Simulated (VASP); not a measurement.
# Mg3Be (Pm-3m) in VASP: single point with PBE

Aim: the single point of Mg3Be with PBE.

Everything below comes from runs of VASP 6.6.1. Logs are shortened: lines on timing, memory, paths and dates and some standing lists are left out, and cuts for length are marked.

## 1. The cell of the first run

It takes space group Pm-3m (No. 221, cubic). Conventional cell: a = 4.270 Å, b = 4.270 Å, c = 4.270 Å, α = 90.00°, β = 90.00°, γ = 90.00°. Be (site symmetry m-3m) has 12 Mg at 3.02 Å as nearest neighbours. Mg (site symmetry 4/mmm) has 4 Be at 3.02 Å and 8 Mg at 3.02 Å as nearest neighbours.

The cell comes from a database or a generator and needn't be the stable form of this composition.

## 2. Single point, PBE (Ca replaced by Be, lengths x 0.920, strained and moved within the space group)

Contents of INCAR:

```
SYSTEM = Mg3Be
ALGO = Normal
EDIFF = 1E-7
ENCUT = 520
GGA = PE
ISIF = 2
ISMEAR = 0
LASPH = .True.
LCHARG = .True.
LELF = .True.
LREAL = .False.
LVHAR = .True.
LWAVE = .False.
NBANDS = 12
NELM = 100
PREC = Accurate
SIGMA = 0.1
```

Contents of KPOINTS:

```
k-points
0
Gamma
  10 10 10
  0 0 0
```

Contents of POSCAR:

```
Mg3Be
1.0
    4.2697502652      0.0000000000      0.0000000000
    0.0000000000      4.2697502652      0.0000000000
    0.0000000000      0.0000000000      4.2697502652
Be Mg
1 3
Direct
    0.0000000000      0.0000000000      0.0000000000
    0.5000000000      0.5000000000      0.0000000000
    0.5000000000      0.0000000000      0.5000000000
    0.0000000000      0.5000000000      0.5000000000
```

Potentials or basis: VASP PAW PBE potentials, release 64 (Be, Mg).

Launch:

```sh
cat potpaw_PBE.64/Be/POTCAR potpaw_PBE.64/Mg/POTCAR > POTCAR
mpirun -np 1 vasp_std > vasp.out
```

OUTCAR:

```text
SYSTEM = Mg3Be
   EDIFF = 1E-7
   ENCUT = 520
   GGA = PE
   ISIF = 2
   ISMEAR = 0
   LASPH = .True.
   LREAL = .False.
   NELM = 100
   PREC = Accurate

 ion  position               nearest neighbor table
   1  0.000  0.000  0.000-   2 3.02   3 3.02   4 3.02   3 3.02   4 3.02   2 3.02   4 3.02   4 3.02
                             2 3.02   3 3.02   3 3.02   2 3.02
   2  0.500  0.500  0.000-   1 3.02   3 3.02   4 3.02   3 3.02   4 3.02   1 3.02   3 3.02   3 3.02
                             1 3.02   4 3.02   4 3.02   1 3.02
   3  0.500  0.000  0.500-   1 3.02   2 3.02   4 3.02   1 3.02   2 3.02   2 3.02   4 3.02   2 3.02
                             1 3.02   4 3.02   1 3.02   4 3.02
   4  0.000  0.500  0.500-   1 3.02   2 3.02   3 3.02   1 3.02   2 3.02   1 3.02   3 3.02   1 3.02
                             2 3.02   3 3.02   2 3.02   3 3.02

  LATTYP: Found a simple cubic cell.
 ALAT       =     4.2697502652

  Lattice vectors:

 A1 = (   4.2697502652,   0.0000000000,   0.0000000000)
 A2 = (   0.0000000000,   4.2697502652,   0.0000000000)
 A3 = (   0.0000000000,   0.0000000000,   4.2697502652)

Analysis of symmetry for initial positions (statically):
=====================================================================
 Subroutine PRICEL returns:
 Original cell was already a primitive cell.

 Routine SETGRP: Setting up the symmetry group for a
 simple cubic supercell.

 Subroutine GETGRP returns: Found 48 space group operations
 (whereof 48 operations were pure point group operations)
 out of a pool of 48 trial point group operations.

The static configuration has the point symmetry O_h .

Analysis of symmetry for dynamics (positions and initial velocities):
=====================================================================
 Subroutine PRICEL returns:
 Original cell was already a primitive cell.

 Routine SETGRP: Setting up the symmetry group for a
 simple cubic supercell.

 Subroutine GETGRP returns: Found 48 space group operations
 (whereof 48 operations were pure point group operations)
 out of a pool of 48 trial point group operations.

The dynamic configuration has the point symmetry O_h .

 Subroutine INISYM returns: Found 48 space group operations
 (whereof 48 operations are pure point group operations),
 and found     1 'primitive' translations

----------------------------------------------------------------------------------------

                                     Primitive cell

  volume of cell :      77.8408

  direct lattice vectors                    reciprocal lattice vectors
     4.269750265  0.000000000  0.000000000     0.234205735  0.000000000  0.000000000
     0.000000000  4.269750265  0.000000000     0.000000000  0.234205735  0.000000000
     0.000000000  0.000000000  4.269750265     0.000000000  0.000000000  0.234205735

  length of vectors
     4.269750265  4.269750265  4.269750265     0.234205735  0.234205735  0.234205735

  position of ions in fractional coordinates (direct lattice)
     0.000000000  0.000000000  0.000000000
     0.500000000  0.500000000  0.000000000
     0.500000000  0.000000000  0.500000000
     0.000000000  0.500000000  0.500000000

  ion indices of the primitive-cell ions
   primitive index   ion index
                 1           1
                 2           2
                 3           3
                 4           4

----------------------------------------------------------------------------------------

 KPOINTS: k-points

Automatic generation of k-mesh.
 Grid dimensions read from file:
 generate k-points for:   10   10   10

 Generating k-lattice:

  Cartesian coordinates                     Fractional coordinates (reciprocal lattice)
     0.023420574  0.000000000  0.000000000     0.100000000  0.000000000  0.000000000
     0.000000000  0.023420574  0.000000000     0.000000000  0.100000000  0.000000000
     0.000000000  0.000000000  0.023420574     0.000000000  0.000000000  0.100000000

  Length of vectors
     0.023420574  0.023420574  0.023420574

  Shift w.r.t. Gamma in fractional coordinates (k-lattice)
     0.000000000  0.000000000  0.000000000

 Subroutine IBZKPT returns following result:
 ===========================================

 Found     56 irreducible k-points:

 Following reciprocal coordinates:
            Coordinates               Weight
  0.000000  0.000000  0.000000      1.000000
  0.100000  0.000000  0.000000      6.000000
  0.200000  0.000000  0.000000      6.000000
  0.300000  0.000000  0.000000      6.000000
  0.400000  0.000000  0.000000      6.000000
  0.500000  0.000000  0.000000      3.000000
[... 16 lines left out ...]
  0.200000  0.100000  0.100000     24.000000
  0.300000  0.100000  0.100000     24.000000
 [... further k-points ...]
   k-points           NKPTS =     56   k-points in BZ     NKDIM =     56   number of bands    NBANDS=     12
   number of dos      NEDOS =    301   number of ions     NIONS =      4
   total plane-waves  NPLWV =  32768
   dimension x,y,z NGX =    32 NGY =   32 NGZ =   32
   dimension x,y,z NGXF=    64 NGYF=   64 NGZF=   64
   ions per type =               1   3
   NGX,Y,Z   is equivalent  to a cutoff of  12.46, 12.46, 12.46 a.u.
   NGXF,Y,Z  is equivalent  to a cutoff of  24.92, 24.92, 24.92 a.u.
 SYSTEM =  Mg3Be
   PREC   = accura    normal or accurate (medium, high low for compatibility)
   ISTART =      0    job   : 0-new  1-cont  2-samecut
   ICHARG =      2    charge: 1-file 2-atom 10-const
   ISPIN  =      1    spin polarized calculation?
   LNONCOLLINEAR =      F non collinear calculations
   LSORBIT =      F    spin-orbit coupling
   LASPH  =      T    aspherical Exc in radial PAW
   ENCUT  =  520.0 eV  38.22 Ry    6.18 a.u.   7.94  7.94  7.94*2*pi/ulx,y,z
   NELM   =    100;   NELMIN=  2; NELMDL= -5     # of ELM steps
   EDIFF  = 0.1E-06   stopping-criterion for ELM
   LREAL  =      F    real-space projection
   EDIFFG = 0.1E-05   stopping-criterion for IOM
   NSW    =      0    number of steps for IOM
   IBRION =     -1    ionic relax: 0-MD 1-quasi-New 2-CG
   NFREE  =      0    steps in history (QN), initial steepest desc. (CG)
   ISIF   =      2    stress and relaxation
   ISYM   =      2    0-nonsym 1-usesym 2-fastsym
   POTIM  = 0.5000    time-step for ionic-motion
   TEBEG  =    0.0;   TEEND  =   0.0 temperature during run
   PSTRESS=    0.0 pullay stress
   NELECT =       8.0000    total number of electrons
   NUPDOWN=      -1.0000    fix difference up-down
   EMIN   =  10.00;   EMAX   =-10.00  energy-range for DOS
   EFERMI =   0.00;   METHOD = LEGACY
   ISMEAR =     0;   SIGMA  =   0.10  broadening in eV -4-tet -1-fermi 0-gaus
   EFERMI_NEDOS =   21; number of points for ismear=-14 and -15
   IALGO  =     38    algorithm
   IMIX   =      4    mixing-type and parameters
     AMIX     =   0.40;   BMIX     =  1.00
     AMIX_MAG =   1.60;   BMIX_MAG =  1.00
  volume/ion in A,a.u.               =      19.46       131.32
  Fermi-wavevector in a.u.,A,eV,Ry     =   0.766836  1.449109  8.000730  0.588037
  Thomas-Fermi vector in A             =   1.867261
   LORBIT       =      0    0 simple, 1 ext, 2 COOP (PROOUT), +10 PAW based schemes
   GGA     = PE    functional components
   LHFCALC =     F    Hartree Fock is set to
   AEXX    =    0.0000 exact exchange contribution
   IVDW    =     0    specifies the selected vdW correction
   LEPSILON=     F    determine dielectric tensor
   LRPA    =     F    only Hartree local field effects (RPA)
 non-spin polarized calculation
 Gauss-broadening in eV      SIGMA  =   0.10
  energy-cutoff  :      520.00
  volume of cell :       77.84
 maximum number of plane-waves:      2176
 NGX is ok and might be reduce to    32
   NGX = 15   NGY = 15   NGZ = 15

 number of electron       8.0000000 magnetization

 Free energy of the ion-electron system (eV)
  ---------------------------------------------------
  ext. energy  EPLUGINS =         0.00000000
  ---------------------------------------------------
  free energy    TOTEN  =        -7.12828820 eV

  energy without entropy =       -7.11645797  energy(sigma->0) =       -7.12237309

 E-fermi :   2.8840     XC(G=0):  -8.7573

 val. band max:        2.8349703943   @ k =   0.5000   0.3000   0.2000
 cond. band min:       2.9041394973   @ k =   0.2000   0.1000   0.0000
 fundamental gap:      0.0691691031
 Fermi energy:         2.8839959621

 k-point     1 :       0.0000    0.0000    0.0000
  band No.  band energies     occupation
      1      -4.4357      2.00000
      2       2.5531      2.00000
      3       2.5531      2.00000
      4       2.5531      2.00000
      5       3.2213      0.00000
      6       4.6106      0.00000
      7       4.6106      0.00000
      8       9.0065      0.00000
      9       9.0065      0.00000
     10       9.0065      0.00000
     11      10.1633      0.00000
     12      10.1633      0.00000

 k-point     2 :       0.1000    0.0000    0.0000
  band No.  band energies     occupation
      1      -4.3561      2.00000
      2       1.6803      2.00000
      3       2.6237      1.99977
      4       2.6237      1.99977
      5       3.5430      0.00000
      6       4.6850      0.00000
      7       5.3557      0.00000
      8       8.3671      0.00000
      9       8.3671      0.00000
     10       8.6922      0.00000
     11      10.2241      0.00000
     12      10.2290      0.00000
[... 301 lines left out ...]
 k-point    23 :       0.2000    0.1000    0.1000
  band No.  band energies     occupation
      1      -3.9588      2.00000
      2       0.6340      2.00000
      3       1.9829      2.00000
      4       2.1421      2.00000
      5       4.7326      0.00000
      6       5.8713      0.00000
      7       6.5198      0.00000
      8       6.8058      0.00000
      9       7.0607      0.00000
     10       8.0265      0.00000
     11       9.3201      0.00000
     12      10.1527      0.00000

 k-point    24 :       0.3000    0.1000    0.1000
  band No.  band energies     occupation
      1      -3.5635      2.00000
      2      -0.4749      2.00000
      3       2.3303      2.00000
      4       2.4931      2.00000
      5       4.6627      0.00000
      6       5.6940      0.00000
      7       6.0095      0.00000
      8       6.2549      0.00000
      9       7.9787      0.00000
     10       8.5687      0.00000
     11       9.0704      0.00000
     12       9.7123      0.00000

 [... further k-points ...]

------------------------ aborting loop because EDIFF is reached ----------------------------------------

  FORCE on cell =-STRESS in cart. coord.  units (eV):
  Direction    XX          YY          ZZ          XY          YZ          ZX
  --------------------------------------------------------------------------------------
  -------------------------------------------------------------------------------------
  Total       -0.6758489     -0.6758489     -0.6758489     -0.0000000     -0.0000000      0.0000000
  in kB      -13.9108221    -13.9108221    -13.9108221     -0.0000000     -0.0000000      0.0000000
  external PRESSURE =     -13.9108221 kB  Pullay stress =       0.0000000 kB

 VOLUME and BASIS-vectors are now :
 -----------------------------------------------------------------------------
  energy-cutoff  :      520.00
  volume of cell :       77.84
      direct lattice vectors                 reciprocal lattice vectors
     4.269750265  0.000000000  0.000000000     0.234205735  0.000000000  0.000000000
     0.000000000  4.269750265  0.000000000     0.000000000  0.234205735  0.000000000
     0.000000000  0.000000000  4.269750265     0.000000000  0.000000000  0.234205735

 POSITION                                       TOTAL-FORCE (eV/Angst)
 -----------------------------------------------------------------------------------
      0.00000      0.00000      0.00000         0.000000      0.000000      0.000000
      2.13488      2.13488      0.00000         0.000000      0.000000      0.000000
      2.13488      0.00000      2.13488         0.000000      0.000000      0.000000
      0.00000      2.13488      2.13488         0.000000      0.000000      0.000000
 -----------------------------------------------------------------------------------
    total drift:                               -0.000000      0.000000      0.000000

  FREE ENERGIE OF THE ION-ELECTRON SYSTEM (eV)
  ---------------------------------------------------
  free  energy   TOTEN  =        -7.1282881989 eV

  energy  without entropy=       -7.1164579723  energy(sigma->0) =       -7.12237309
```

It took 12 s on 1 thread of Intel Xeon 6975P-C (Granite Rapids), shared host; peak memory 0.2 GiB.

What came out:

| Item | Value |
| --- | --- |
| Free energy | -7.1283 eV |
| Pressure | -1.4 GPa |
| Band gap on the k mesh | none (metal or under the smearing width) |

Levels at points of the mesh, in eV from the Fermi level:
```csv
k point,band 1,band 2,band 3,band 4,band 5,band 6,band 7,band 8,band 9
"(0.00, 0.00, 0.00)",-7.32,-0.33,-0.33,-0.33,0.34,1.73,1.73,6.12,6.12
"(0.50, 0.00, 0.00)",-5.36,-5.34,1.04,1.04,1.70,2.07,2.07,2.95,3.45
"(0.50, 0.50, 0.00)",-3.59,-3.39,-3.39,-3.33,2.11,3.65,4.17,4.17,4.80
"(0.50, 0.50, 0.50)",-1.89,-1.89,-1.89,-1.89,-1.85,-0.76,-0.76,-0.76,9.68
```
